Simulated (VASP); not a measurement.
# YBe (Pmma) in VASP: single point with PBE

Aim: the single point of YBe with PBE.

Everything below comes from runs of VASP 6.6.1. Logs are shortened: lines on timing, memory, paths and dates and some standing lists are left out, and cuts for length are marked.

## (1) The cell of the first run

It takes space group Pmma (No. 51, orthorhombic). Conventional cell: a = 4.870 Å, b = 3.451 Å, c = 4.949 Å, α = 90.00°, β = 90.00°, γ = 90.00°. Y (site symmetry mm2) has 8 Be at 2.97 to 3.06 Å and 6 Y at 3.37 to 3.58 Å within 3.9 Å. Be (site symmetry mm2) has 8 Y at 2.97 to 3.06 Å and 6 Be at 3.44 to 3.50 Å within 3.9 Å.

## (2) Single point, PBE (Mg replaced by Be, lengths x 0.918, strained)

Input file INCAR:

```
PREC = Accurate
ENCUT = 520
EDIFF = 1E-6
ISMEAR = 0
SIGMA = 0.1
LREAL = False
LASPH = True
NELM = 100
ALGO = Normal
ISIF = 2
LWAVE = False
LCHARG = False
GGA = PE
NBANDS = 21
```

Input file KPOINTS:

```
regular mesh
0
Gamma
  4 6 4
```

Input file POSCAR:

```
YBe
1.0
    4.8697811035      0.0000000000      0.0000000000
    0.0000000000      3.4507767138      0.0000000000
    0.0000000000      0.0000000000      4.9491410990
Y Be
2 2
Direct
    0.2500000000      0.5000000000      0.2348690327
    0.7500000000      0.5000000000      0.7651309673
    0.7500000000      0.0000000000      0.2543361406
    0.2500000000      0.0000000000      0.7456638594
```

Potentials or basis: VASP PAW PBE potentials, release 64 (Y_sv, Be).

On the command line:

```bash
> cat potpaw_PBE.64/Y_sv/POTCAR potpaw_PBE.64/Be/POTCAR > POTCAR
> mpirun -np 1 vasp_std > vasp.out
```

OUTCAR:

```text
PREC = Accurate
   ENCUT = 520
   EDIFF = 1E-6
   ISMEAR = 0
   LREAL = False
   LASPH = True
   NELM = 100
   ISIF = 2
   GGA = PE

 ion  position               nearest neighbor table
   1  0.250  0.500  0.235-   4 2.97   4 2.97   3 2.99   3 2.99   3 2.99   3 2.99   4 3.06   4 3.06
                             2 3.37   2 3.37   2 3.58   2 3.58
   2  0.750  0.500  0.765-   3 2.97   3 2.97   4 2.99   4 2.99   4 2.99   4 2.99   3 3.06   3 3.06
                             1 3.37   1 3.37   1 3.58   1 3.58
   3  0.750  0.000  0.254-   2 2.97   2 2.97   1 2.99   1 2.99   1 2.99   1 2.99   2 3.06   2 3.06

   4  0.250  0.000  0.746-   1 2.97   1 2.97   2 2.99   2 2.99   2 2.99   2 2.99   1 3.06   1 3.06

  LATTYP: Found a simple orthorhombic cell.
 ALAT       =     3.4507767138
 B/A-ratio  =     1.4112130420
 C/A-ratio  =     1.4342107617

  Lattice vectors:

 A1 = (   0.0000000000,  -3.4507767138,   0.0000000000)
 A2 = (   4.8697811035,   0.0000000000,   0.0000000000)
 A3 = (   0.0000000000,   0.0000000000,   4.9491410990)

Analysis of symmetry for initial positions (statically):
=====================================================================
 Subroutine PRICEL returns:
 Original cell was already a primitive cell.

 Routine SETGRP: Setting up the symmetry group for a
 simple orthorhombic supercell.

 Subroutine GETGRP returns: Found  8 space group operations
 (whereof  4 operations were pure point group operations)
 out of a pool of  8 trial point group operations.

The static configuration has the point symmetry C_2h.
 The point group associated with its full space group is D_2h.

Analysis of symmetry for dynamics (positions and initial velocities):
=====================================================================
 Subroutine PRICEL returns:
 Original cell was already a primitive cell.

 Routine SETGRP: Setting up the symmetry group for a
 simple orthorhombic supercell.

 Subroutine GETGRP returns: Found  8 space group operations
 (whereof  4 operations were pure point group operations)
 out of a pool of  8 trial point group operations.

The dynamic configuration has the point symmetry C_2h.
 The point group associated with its full space group is D_2h.

 Subroutine INISYM returns: Found  8 space group operations
 (whereof  4 operations are pure point group operations),
 and found     1 'primitive' translations

----------------------------------------------------------------------------------------
[... 91 lines left out ...]
   ISPIN  =      1    spin polarized calculation?
   LNONCOLLINEAR =      F non collinear calculations
   LSORBIT =      F    spin-orbit coupling
   LASPH  =      T    aspherical Exc in radial PAW
   ENCUT  =  520.0 eV  38.22 Ry    6.18 a.u.   9.05  6.42  9.20*2*pi/ulx,y,z
   NELM   =    100;   NELMIN=  2; NELMDL= -5     # of ELM steps
   EDIFF  = 0.1E-05   stopping-criterion for ELM
   LREAL  =      F    real-space projection
   EDIFFG = 0.1E-04   stopping-criterion for IOM
   NSW    =      0    number of steps for IOM
   IBRION =     -1    ionic relax: 0-MD 1-quasi-New 2-CG
   NFREE  =      0    steps in history (QN), initial steepest desc. (CG)
   ISIF   =      2    stress and relaxation
   ISYM   =      2    0-nonsym 1-usesym 2-fastsym
   POTIM  = 0.5000    time-step for ionic-motion
   TEBEG  =    0.0;   TEEND  =   0.0 temperature during run
   PSTRESS=    0.0 pullay stress
   NELECT =      26.0000    total number of electrons
   NUPDOWN=      -1.0000    fix difference up-down
   EMIN   =  10.00;   EMAX   =-10.00  energy-range for DOS
   EFERMI =   0.00;   METHOD = LEGACY
   ISMEAR =     0;   SIGMA  =   0.10  broadening in eV -4-tet -1-fermi 0-gaus
   EFERMI_NEDOS =   21; number of points for ismear=-14 and -15
   IALGO  =     38    algorithm
   IMIX   =      4    mixing-type and parameters
     AMIX     =   0.40;   BMIX     =  1.00
     AMIX_MAG =   1.60;   BMIX_MAG =  1.00
  volume/ion in A,a.u.               =      20.79       140.31
  Fermi-wavevector in a.u.,A,eV,Ry     =   1.111085  2.099646 16.796523  1.234510
  Thomas-Fermi vector in A             =   2.247644
   LORBIT       =      0    0 simple, 1 ext, 2 COOP (PROOUT), +10 PAW based schemes
   GGA     = PE    functional components
   LHFCALC =     F    Hartree Fock is set to
   AEXX    =    0.0000 exact exchange contribution
   IVDW    =     0    specifies the selected vdW correction
   LEPSILON=     F    determine dielectric tensor
   LRPA    =     F    only Hartree local field effects (RPA)
 non-spin polarized calculation
 Gauss-broadening in eV      SIGMA  =   0.10
  energy-cutoff  :      520.00
  volume of cell :       83.17
 maximum number of plane-waves:      2264
   NGX = 19   NGY = 13   NGZ = 19

 number of electron      25.9999999 magnetization

 Free energy of the ion-electron system (eV)
  ---------------------------------------------------
  ext. energy  EPLUGINS =         0.00000000
  ---------------------------------------------------
  free energy    TOTEN  =       -19.99629747 eV

  energy without entropy =      -19.97792028  energy(sigma->0) =      -19.98710887

 E-fermi :   3.3638     XC(G=0):  -9.7033

 val. band max:        3.3637155252   @ k =   0.0000   0.0000   0.2500
 cond. band min:       3.3848356571   @ k =   0.0000   0.0000   0.0000
 fundamental gap:      0.0211201319
 Fermi energy:         3.3637553345

 k-point     1 :       0.0000    0.0000    0.0000
  band No.  band energies     occupation
      1     -39.0586      2.00000
      2     -38.9888      2.00000
      3     -19.2349      2.00000
      4     -19.2344      2.00000
      5     -18.8577      2.00000
      6     -18.8556      2.00000
[... 565 lines left out ...]
     20       6.6794      0.00000
     21       8.5831      0.00000

 [... further k-points ...]
[... 5 lines left out ...]
  --------------------------------------------------------------------------------------
  -------------------------------------------------------------------------------------
  Total       -0.6997556     -1.4730530     -1.5647087      0.0000000      0.0000000      0.0000000
  in kB      -13.4803401    -28.3774139    -30.1431023      0.0000000      0.0000000      0.0000000
  external PRESSURE =     -24.0002855 kB  Pullay stress =       0.0000000 kB

 VOLUME and BASIS-vectors are now :
 -----------------------------------------------------------------------------
  energy-cutoff  :      520.00
  volume of cell :       83.17
      direct lattice vectors                 reciprocal lattice vectors
     4.869781104  0.000000000  0.000000000     0.205348039  0.000000000  0.000000000
     0.000000000  3.450776714  0.000000000     0.000000000  0.289789831  0.000000000
     0.000000000  0.000000000  4.949141099     0.000000000  0.000000000  0.202055262

 POSITION                                       TOTAL-FORCE (eV/Angst)
 -----------------------------------------------------------------------------------
      1.21745      1.72539      1.16240         0.000000      0.000000      0.544158
      3.65234      1.72539      3.78674        -0.000000     -0.000000     -0.544158
      3.65234      0.00000      1.25875        -0.000000     -0.000000      0.190752
      1.21745      0.00000      3.69040        -0.000000     -0.000000     -0.190752
 -----------------------------------------------------------------------------------
    total drift:                                0.000000     -0.000000     -0.000000

  FREE ENERGIE OF THE ION-ELECTRON SYSTEM (eV)
  ---------------------------------------------------
  free  energy   TOTEN  =       -19.9962974715 eV

  energy  without entropy=      -19.9779202773  energy(sigma->0) =      -19.98710887
```

OSZICAR:

```text
N       E                     dE             d eps       ncg     rms          rms(c)
DAV:   1     0.100136890253E+03    0.10014E+03   -0.12512E+04  1512   0.115E+03
DAV:   2    -0.117873305561E+02   -0.11192E+03   -0.10839E+03  1748   0.263E+02
DAV:   3    -0.212826782009E+02   -0.94953E+01   -0.93794E+01  2862   0.489E+01
DAV:   4    -0.215626908597E+02   -0.28001E+00   -0.27965E+00  1939   0.802E+00
DAV:   5    -0.215686212558E+02   -0.59304E-02   -0.59294E-02  2195   0.101E+00    0.392E+01
DAV:   6    -0.201268973052E+02    0.14417E+01   -0.27778E+00  1672   0.677E+00    0.274E+01
DAV:   7    -0.201613898480E+02   -0.34493E-01   -0.37602E+00  2096   0.717E+00    0.294E+00
DAV:   8    -0.200126891268E+02    0.14870E+00   -0.16136E+00  1696   0.509E+00    0.243E+00
DAV:   9    -0.199969227658E+02    0.15766E-01   -0.12842E-01  1855   0.169E+00    0.974E-01
DAV:  10    -0.199966710687E+02    0.25170E-03   -0.34614E-03  2074   0.361E-01    0.177E-01
DAV:  11    -0.199962913014E+02    0.37977E-03   -0.22229E-03  2110   0.222E-01    0.957E-02
DAV:  12    -0.199963051313E+02   -0.13830E-04   -0.14046E-04  2089   0.723E-02    0.399E-02
DAV:  13    -0.199962990573E+02    0.60740E-05   -0.16291E-05  1874   0.206E-02    0.143E-02
DAV:  14    -0.199962973609E+02    0.16964E-05   -0.37447E-06  1626   0.124E-02    0.405E-03
DAV:  15    -0.199962974715E+02   -0.11064E-06   -0.35880E-07   971   0.390E-03
   1 F= -.19996297E+02 E0= -.19987109E+02  d E =-.183772E-01
```

Run time: 58 s. Hardware: 1 thread of Intel Xeon Platinum 8259CL at 2.50GHz (Skylake/Cascade Lake), shared host; peak memory 0.24 GiB.

Results:

* Free energy: -19.9963 eV
* Pressure: -2.4 GPa
* Largest force: 0.544 eV/Å
* Band gap on the k mesh: zero (band 13 reaches 4.30 eV, above the bottom of band 14 at 2.70 eV)

Forces on the atoms (eV/Å):
```
Y    0.000  0.000  0.544
Y    0.000  0.000 -0.544
Be   0.000  0.000  0.191
Be   0.000  0.000 -0.191
```

Caveat: the cell differs from its parent crystal (Mg replaced by Be, lengths x 0.918, strained).
